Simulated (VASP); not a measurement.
**CdF$_{2}$ (fluorite): computed properties**

Calculation: PBE GGA, VASP's PBE PAW potentials (set 64) (plane waves; VASP).

| Property | Value |
|---|---|
| space group | Fm-3m (225) |
| cell | a = 5.493 Å, b = 5.493 Å, c = 5.493 Å, α = 90.00°, β = 90.00°, γ = 90.00° |
| volume per atom | 13.81 Å³/atom |
| band gap (over mesh and band path) | 2.86 eV |
| smallest direct gap (over mesh and band path) | 3.43 eV |
| Hill bulk modulus | 94.2 GPa |
| Hill shear modulus | 27.6 GPa |
| Poisson's ratio | 0.366 |
| band-edge character without spin-orbit coupling | indirect, W to Γ |
| band gap with spin-orbit coupling | 2.86 eV |
| density | 6.03 g/cm³ |
| mean ε∞ (DFPT) | 2.82 |
| mean ε∞ (independent particles) | 2.82 |
| mean static ε | 9.06 |
| optical Γ-point spectrum | 201 (×3), 287 (×3) cm⁻¹ |
| C11 | 164 GPa |
| C12 | 59.4 GPa |
| C44 | 17.5 GPa |

```yaml
crystal:
  lattice:
    - [0.00000, 2.74637, 2.74637]
    - [2.74637, 0.00000, 2.74637]
    - [2.74637, 2.74637, 0.00000]
  atoms:
    - { symbol: Cd, position: [0.00000, 0.00000, 0.00000] }
    - { symbol: F, position: [0.25000, 0.25000, 0.25000] }
    - { symbol: F, position: [0.75000, 0.75000, 0.75000] }
```

Measured: gap 7.80 eV (computed value off by -4.94 eV), as given by Giancarlo Cappellini et al., Physical Review B (2013), arXiv:1302.2571; ε∞ 2.40 at 300 K (computed value off by +17.5 %), as given by Rakita et al., (2019), arXiv:1907.03971.

The compound is CdF2 in the fluorite structure. It was relaxed first, which changed the volume by +6 %. Symmetry was kept, so distortions that lower it aren't found.
